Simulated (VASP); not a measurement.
# LaPb3 (Pm-3m) in VASP: a series of runs

LaPb3 is run at these levels: PBEsol; tasks: single point, relaxation of volume and atoms at fixed shape.

Program: VASP 6.6.1. These are calculated values, not measurements. Logs are shortened: lines on timing, memory, paths and dates and some standing lists are left out, and cuts for length are marked.

### 1 The cell of the first run

The structure is cubic, space group Pm-3m (No. 221). The conventional cell has a = 4.898 Å, b = 4.898 Å, c = 4.898 Å, α = 90.00°, β = 90.00°, γ = 90.00°. Within 4.6 Å of La (site symmetry m-3m) lie 12 Pb at 3.46 Å. Pb (site symmetry 4/mmm) has 4 La at 3.46 Å and 8 Pb at 3.46 Å within 4.6 Å.

### 2 Single point, PBEsol

Input file INCAR:

```
  PREC = Accurate
  ENCUT = 520
  EDIFF = 1E-6
  ISMEAR = 0
  SIGMA = 0.05
  LREAL = False
  LASPH = True
  NELM = 80
  ALGO = Normal
  ISIF = 2
  LWAVE = False
  LCHARG = True
  GGA = PS
  LELF = True
  LVHAR = True
  NBANDS = 34
```

Input file KPOINTS:

```
regular mesh
0
Gamma
  4 4 4
```

Input file POSCAR:

```
LaPb3
1.0
    4.8982036118      0.0000000000      0.0000000000
    0.0000000000      4.8982036118      0.0000000000
    0.0000000000      0.0000000000      4.8982036118
La Pb
1 3
Direct
    0.0000000000      0.0000000000      0.0000000000
    0.0000000000      0.5000000000      0.5000000000
    0.5000000000      0.0000000000      0.5000000000
    0.5000000000      0.5000000000      0.0000000000
```

Potentials or basis: VASP PAW PBE potentials, release 64 (La, Pb_d).

Launch:

```sh
> cat potpaw_PBE.64/La/POTCAR potpaw_PBE.64/Pb_d/POTCAR > POTCAR
> mpirun -np 1 vasp_std > vasp.out
```

OUTCAR:

```text
PREC = Accurate
   ENCUT = 520
   EDIFF = 1E-6
   ISMEAR = 0
   LREAL = False
   LASPH = True
   NELM = 80
   ISIF = 2
   GGA = PS

 ion  position               nearest neighbor table
   1  0.000  0.000  0.000-   2 3.46   3 3.46   4 3.46   2 3.46   3 3.46   2 3.46   4 3.46   2 3.46
                             3 3.46   4 3.46   3 3.46   4 3.46
   2  0.000  0.500  0.500-   1 3.46   3 3.46   4 3.46   1 3.46   4 3.46   1 3.46   3 3.46   1 3.46
                             3 3.46   4 3.46   4 3.46   3 3.46
   3  0.500  0.000  0.500-   1 3.46   2 3.46   4 3.46   1 3.46   4 3.46   2 3.46   4 3.46   4 3.46
                             1 3.46   2 3.46   1 3.46   2 3.46
   4  0.500  0.500  0.000-   1 3.46   2 3.46   3 3.46   2 3.46   3 3.46   1 3.46   3 3.46   3 3.46
                             1 3.46   2 3.46   2 3.46   1 3.46

  LATTYP: Found a simple cubic cell.
 ALAT       =     4.8982036118

  Lattice vectors:

 A1 = (   4.8982036118,   0.0000000000,   0.0000000000)
 A2 = (   0.0000000000,   4.8982036118,   0.0000000000)
 A3 = (   0.0000000000,   0.0000000000,   4.8982036118)

Analysis of symmetry for initial positions (statically):
=====================================================================
 Subroutine PRICEL returns:
 Original cell was already a primitive cell.

 Routine SETGRP: Setting up the symmetry group for a
 simple cubic supercell.

 Subroutine GETGRP returns: Found 48 space group operations
 (whereof 48 operations were pure point group operations)
 out of a pool of 48 trial point group operations.

The static configuration has the point symmetry O_h .

Analysis of symmetry for dynamics (positions and initial velocities):
=====================================================================
 Subroutine PRICEL returns:
 Original cell was already a primitive cell.

 Routine SETGRP: Setting up the symmetry group for a
 simple cubic supercell.

 Subroutine GETGRP returns: Found 48 space group operations
 (whereof 48 operations were pure point group operations)
 out of a pool of 48 trial point group operations.

The dynamic configuration has the point symmetry O_h .

 Subroutine INISYM returns: Found 48 space group operations
 (whereof 48 operations are pure point group operations),
 and found     1 'primitive' translations

----------------------------------------------------------------------------------------

                                     Primitive cell

  volume of cell :     117.5197

[... 76 lines left out ...]
   NELM   =     80;   NELMIN=  2; NELMDL= -5     # of ELM steps
   EDIFF  = 0.1E-05   stopping-criterion for ELM
   LREAL  =      F    real-space projection
   EDIFFG = 0.1E-04   stopping-criterion for IOM
   NSW    =      0    number of steps for IOM
   IBRION =     -1    ionic relax: 0-MD 1-quasi-New 2-CG
   NFREE  =      0    steps in history (QN), initial steepest desc. (CG)
   ISIF   =      2    stress and relaxation
   ISYM   =      2    0-nonsym 1-usesym 2-fastsym
   POTIM  = 0.5000    time-step for ionic-motion
   TEBEG  =    0.0;   TEEND  =   0.0 temperature during run
   PSTRESS=    0.0 pullay stress
   NELECT =      53.0000    total number of electrons
   NUPDOWN=      -1.0000    fix difference up-down
   EMIN   =  10.00;   EMAX   =-10.00  energy-range for DOS
   EFERMI =   0.00;   METHOD = LEGACY
   ISMEAR =     0;   SIGMA  =   0.05  broadening in eV -4-tet -1-fermi 0-gaus
   EFERMI_NEDOS =   21; number of points for ismear=-14 and -15
   IALGO  =     38    algorithm
   IMIX   =      4    mixing-type and parameters
     AMIX     =   0.40;   BMIX     =  1.00
     AMIX_MAG =   1.60;   BMIX_MAG =  1.00
  volume/ion in A,a.u.               =      29.38       198.27
  Fermi-wavevector in a.u.,A,eV,Ry     =   1.255442  2.372441 21.444610  1.576134
  Thomas-Fermi vector in A             =   2.389198
   LORBIT       =      0    0 simple, 1 ext, 2 COOP (PROOUT), +10 PAW based schemes
   GGA     = PS    functional components
   LHFCALC =     F    Hartree Fock is set to
   AEXX    =    0.0000 exact exchange contribution
   IVDW    =     0    specifies the selected vdW correction
   LEPSILON=     F    determine dielectric tensor
   LRPA    =     F    only Hartree local field effects (RPA)
 non-spin polarized calculation
 Gauss-broadening in eV      SIGMA  =   0.05
  energy-cutoff  :      520.00
  volume of cell :      117.52
 maximum number of plane-waves:      3184
   NGX = 19   NGY = 19   NGZ = 19

 number of electron      52.9999996 magnetization

 Free energy of the ion-electron system (eV)
  ---------------------------------------------------
  ext. energy  EPLUGINS =         0.00000000
  ---------------------------------------------------
  free energy    TOTEN  =       -19.13819184 eV

  energy without entropy =      -19.12855849  energy(sigma->0) =      -19.13337517

 E-fermi :   8.3312     XC(G=0): -10.5471

 val. band max:        8.1262044365   @ k =   0.2500   0.2500   0.0000
 cond. band min:       8.3332051242   @ k =   0.5000   0.0000   0.0000
 fundamental gap:      0.2070006876
 Fermi energy:         8.3312460723

 k-point     1 :       0.0000    0.0000    0.0000
  band No.  band energies     occupation
      1     -24.7646      2.00000
      2      -8.7551      2.00000
      3      -8.7551      2.00000
      4      -8.7551      2.00000
      5      -8.7414      2.00000
      6      -8.5867      2.00000
[... 359 lines left out ...]
     33      10.1466      0.00000
     34      10.9395      0.00000

------------------------ aborting loop because EDIFF is reached ----------------------------------------

  FORCE on cell =-STRESS in cart. coord.  units (eV):
  Direction    XX          YY          ZZ          XY          YZ          ZX
  --------------------------------------------------------------------------------------
  -------------------------------------------------------------------------------------
  Total       -0.0359960     -0.0359960     -0.0359960     -0.0000000      0.0000000     -0.0000000
  in kB       -0.4907429     -0.4907429     -0.4907429     -0.0000000      0.0000000     -0.0000000
  external PRESSURE =      -0.4907429 kB  Pullay stress =       0.0000000 kB

 VOLUME and BASIS-vectors are now :
 -----------------------------------------------------------------------------
  energy-cutoff  :      520.00
  volume of cell :      117.52
      direct lattice vectors                 reciprocal lattice vectors
     4.898203612  0.000000000  0.000000000     0.204156478  0.000000000  0.000000000
     0.000000000  4.898203612  0.000000000     0.000000000  0.204156478  0.000000000
     0.000000000  0.000000000  4.898203612     0.000000000  0.000000000  0.204156478

 POSITION                                       TOTAL-FORCE (eV/Angst)
 -----------------------------------------------------------------------------------
      0.00000      0.00000      0.00000         0.000000      0.000000      0.000000
      0.00000      2.44910      2.44910         0.000000      0.000000      0.000000
      2.44910      0.00000      2.44910         0.000000      0.000000      0.000000
      2.44910      2.44910      0.00000         0.000000      0.000000      0.000000
 -----------------------------------------------------------------------------------
    total drift:                                0.000000      0.000000      0.000000

  FREE ENERGIE OF THE ION-ELECTRON SYSTEM (eV)
  ---------------------------------------------------
  free  energy   TOTEN  =       -19.1381918405 eV

  energy  without entropy=      -19.1285584930  energy(sigma->0) =      -19.13337517
```

Run time: 28 s. Hardware: 1 thread of AMD EPYC 9R45 (Zen 5), shared host; peak memory 0.19 GiB.

What came out:

| Item | Value |
| --- | --- |
| Free energy | -19.1382 eV |
| Pressure | 0.0 GPa |
| Band gap on the k mesh | zero (an odd number of electrons rules out a gap without spin polarisation) |

Caveat: the PAW data sets were made with another functional, which shifts forces and pressure a little; spin-orbit coupling is left out, which moves the levels of the heavy elements.

### 3 Relaxation of volume and atoms at fixed shape, PBEsol

This run uses another cell than the first one, of 29.29 Å³/atom.

Input file INCAR:

```
ALGO = Normal
EDIFF = 1E-7
EDIFFG = -0.01
ENCUT = 600
GGA = PS
IBRION = 2
ISIF = 8
ISMEAR = 0
LASPH = T
LCHARG = F
LREAL = F
LWAVE = F
NELM = 80
NSW = 80
PREC = Accurate
SIGMA = 0.05
```

Input file KPOINTS:

```
k-points
0
Gamma
  4 4 4
```

Input file POSCAR:

```
LaPb3
1.0
    4.8930000000      0.0000000000      0.0000000000
    0.0000000000      4.8930000000      0.0000000000
    0.0000000000      0.0000000000      4.8930000000
La Pb
1 3
Direct
    0.0000000000      0.0000000000      0.0000000000
    0.0000000000      0.5000000000      0.5000000000
    0.5000000000      0.0000000000      0.5000000000
    0.5000000000      0.5000000000      0.0000000000
```

Potentials or basis: VASP PAW PBE potentials, release 64 (La, Pb_d).

Launch:

```sh
> cat potpaw_PBE.64/La/POTCAR potpaw_PBE.64/Pb_d/POTCAR > POTCAR
> mpirun -np 1 vasp_std > vasp.out
```

OUTCAR:

```text
EDIFF = 1E-7
   EDIFFG = -0.01
   ENCUT = 600
   GGA = PS
   IBRION = 2
   ISIF = 8
   ISMEAR = 0
   LASPH = T
   LREAL = F
   NELM = 80
   NSW = 80
   PREC = Accurate

 ion  position               nearest neighbor table
   1  0.000  0.000  0.000-   2 3.46   3 3.46   4 3.46   2 3.46   3 3.46   2 3.46   4 3.46   2 3.46
                             3 3.46   4 3.46   3 3.46   4 3.46
   2  0.000  0.500  0.500-   1 3.46   3 3.46   4 3.46   1 3.46   4 3.46   1 3.46   3 3.46   1 3.46
                             3 3.46   4 3.46   4 3.46   3 3.46
   3  0.500  0.000  0.500-   1 3.46   2 3.46   4 3.46   1 3.46   4 3.46   2 3.46   4 3.46   4 3.46
                             1 3.46   2 3.46   1 3.46   2 3.46
   4  0.500  0.500  0.000-   1 3.46   2 3.46   3 3.46   2 3.46   3 3.46   1 3.46   3 3.46   3 3.46
                             1 3.46   2 3.46   2 3.46   1 3.46

  LATTYP: Found a simple cubic cell.
 ALAT       =     4.8930000000

  Lattice vectors:

 A1 = (   4.8930000000,   0.0000000000,   0.0000000000)
 A2 = (   0.0000000000,   4.8930000000,   0.0000000000)
 A3 = (   0.0000000000,   0.0000000000,   4.8930000000)

Analysis of symmetry for initial positions (statically):
=====================================================================
 Subroutine PRICEL returns:
 Original cell was already a primitive cell.

 Routine SETGRP: Setting up the symmetry group for a
 simple cubic supercell.

 Subroutine GETGRP returns: Found 48 space group operations
 (whereof 48 operations were pure point group operations)
 out of a pool of 48 trial point group operations.

The static configuration has the point symmetry O_h .

Analysis of symmetry for dynamics (positions and initial velocities):
=====================================================================
 Subroutine PRICEL returns:
 Original cell was already a primitive cell.

 Routine SETGRP: Setting up the symmetry group for a
 simple cubic supercell.

 Subroutine GETGRP returns: Found 48 space group operations
 (whereof 48 operations were pure point group operations)
 out of a pool of 48 trial point group operations.

The dynamic configuration has the point symmetry O_h .

[... 100 lines left out ...]
   EMIN   =  10.00;   EMAX   =-10.00  energy-range for DOS
   EFERMI =   0.00;   METHOD = LEGACY
   ISMEAR =     0;   SIGMA  =   0.05  broadening in eV -4-tet -1-fermi 0-gaus
   EFERMI_NEDOS =   21; number of points for ismear=-14 and -15
   IALGO  =     38    algorithm
   IMIX   =      4    mixing-type and parameters
     AMIX     =   0.40;   BMIX     =  1.00
     AMIX_MAG =   1.60;   BMIX_MAG =  1.00
  volume/ion in A,a.u.               =      29.29       197.63
  Fermi-wavevector in a.u.,A,eV,Ry     =   1.256777  2.374964 21.490246  1.579489
  Thomas-Fermi vector in A             =   2.390468
   LORBIT       =      0    0 simple, 1 ext, 2 COOP (PROOUT), +10 PAW based schemes
   GGA     = PS    functional components
   LHFCALC =     F    Hartree Fock is set to
   AEXX    =    0.0000 exact exchange contribution
   IVDW    =     0    specifies the selected vdW correction
   LEPSILON=     F    determine dielectric tensor
   LRPA    =     F    only Hartree local field effects (RPA)
 conjugate gradient relaxation of ions
 non-spin polarized calculation
 Gauss-broadening in eV      SIGMA  =   0.05
  energy-cutoff  :      600.00
  volume of cell :      117.15
 maximum number of plane-waves:      3948
 NGX is ok and might be reduce to    40
   NGX = 19   NGY = 19   NGZ = 19

--------------------------------------- Ionic step        1  -------------------------------------------

 number of electron      52.9999985 magnetization

 Free energy of the ion-electron system (eV)
  ---------------------------------------------------
  ext. energy  EPLUGINS =         0.00000000
  ---------------------------------------------------
  free energy    TOTEN  =       -19.13835063 eV

  energy without entropy =      -19.12869132  energy(sigma->0) =      -19.13352098

------------------------ aborting loop because EDIFF is reached ----------------------------------------

  FORCE on cell =-STRESS in cart. coord.  units (eV):
  Direction    XX          YY          ZZ          XY          YZ          ZX
  --------------------------------------------------------------------------------------
  -------------------------------------------------------------------------------------
  Total        0.1290610      0.1290610      0.1290610      0.0000000     -0.0000000      0.0000000
  in kB        1.7651438      1.7651438      1.7651438      0.0000000     -0.0000000      0.0000000
  external PRESSURE =       1.7651438 kB  Pullay stress =       0.0000000 kB
[... 63 lines left out ...]
--------------------------------------- Ionic step        3  -------------------------------------------

 number of electron      52.9999984 magnetization

 Free energy of the ion-electron system (eV)
  ---------------------------------------------------
  ext. energy  EPLUGINS =         0.00000000
  ---------------------------------------------------
  free energy    TOTEN  =       -19.13855815 eV

  energy without entropy =      -19.12892415  energy(sigma->0) =      -19.13374115

 E-fermi :   8.3310     XC(G=0): -10.5469

 val. band max:        8.1259416513   @ k =   0.2500   0.2500   0.0000
 cond. band min:       8.3329923956   @ k =   0.5000   0.0000   0.0000
 fundamental gap:      0.2070507443
 Fermi energy:         8.3309622230

 k-point     1 :       0.0000    0.0000    0.0000
  band No.  band energies     occupation
      1     -24.7652      2.00000
      2      -8.7554      2.00000
      3      -8.7554      2.00000
      4      -8.7554      2.00000
      5      -8.7417      2.00000
      6      -8.5871      2.00000
[... 360 lines left out ...]
  FREE ENERGIE OF THE ION-ELECTRON SYSTEM (eV)
  ---------------------------------------------------
  free  energy   TOTEN  =       -19.1385581541 eV

  energy  without entropy=      -19.1289241513  energy(sigma->0) =      -19.13374115

 reached required accuracy - stopping structural energy minimisation
```

CONTCAR:

```text
LaPb3
   1.00000000000000
     4.8982436232849809    0.0000000000000000    0.0000000000000000
     0.0000000000000000    4.8982436232849809    0.0000000000000000
     0.0000000000000000    0.0000000000000000    4.8982436232849809
  La              Pb
     1     3
Direct
     0.0000000000000000    0.0000000000000000    0.0000000000000000
     0.0000000000000000    0.5000000000000000    0.5000000000000000
     0.5000000000000000    0.0000000000000000    0.5000000000000000
     0.5000000000000000    0.5000000000000000    0.0000000000000000

  0.00000000E+00  0.00000000E+00  0.00000000E+00
  0.00000000E+00  0.00000000E+00  0.00000000E+00
  0.00000000E+00  0.00000000E+00  0.00000000E+00
  0.00000000E+00  0.00000000E+00  0.00000000E+00
```

Run time: 94 s. Hardware: 1 thread of AMD EPYC 9R45 (Zen 5), shared host; peak memory 0.23 GiB.

Results:

| Property | Result |
| --- | --- |
| Free energy | -19.1386 eV |
| Relaxed volume | 29.38 Å³/atom |
| Relaxed cell | a = 4.898 Å, b = 4.898 Å, c = 4.898 Å, α = 90.00°, β = 90.00°, γ = 90.00° |
| Space group after relaxing (to 0.1 Å) | Pm-3m (No. 221) |
| Energy gained by relaxing | 0.1 meV/atom |
| Ionic steps | 3 |
| Pressure after relaxing | 0.0 GPa |
| Band gap on the k mesh | zero (an odd number of electrons rules out a gap without spin polarisation) |

Step by step:
| step | energy change (eV) | largest force (eV/Å) | pressure (GPa) | volume (Å³) |
| --- | --- | --- | --- | --- |
| 1 | 0.0000 | 0.0000 | 0.18 | 117.15 |
| 2 | -0.0002 | 0.0000 | -0.09 | 117.69 |
| 3 | -0.0002 | 0.0000 | 0.01 | 117.52 |

Final structure:
```
La Pb
1.0
     4.89824    0.00000    0.00000
     0.00000    4.89824    0.00000
     0.00000    0.00000    4.89824
La Pb
1 3
Direct
  0.00000 0.00000 0.00000
  0.00000 0.50000 0.50000
  0.50000 0.00000 0.50000
  0.50000 0.50000 0.00000
```

Levels at points of the mesh, in eV from the Fermi level:
| k point | band 24 | band 25 | band 26 | band 27 | band 28 | band 29 |
| --- | --- | --- | --- | --- | --- | --- |
| (0.00, 0.00, 0.00) | -2.50 | -2.50 | 0.72 | 0.72 | 0.72 | 1.42 |
| (0.50, 0.00, 0.00) | -2.52 | -1.87 | -0.33 | 0.00 | 0.00 | 0.74 |
| (0.50, 0.50, 0.00) | -1.44 | -1.44 | -1.17 | 0.11 | 0.25 | 0.25 |
| (0.50, 0.50, 0.50) | -2.70 | -2.70 | -2.70 | 1.58 | 1.58 | 1.58 |

Caveat: the PAW data sets were made with another functional, which shifts forces and pressure a little; spin-orbit coupling is left out, which moves the levels of the heavy elements.
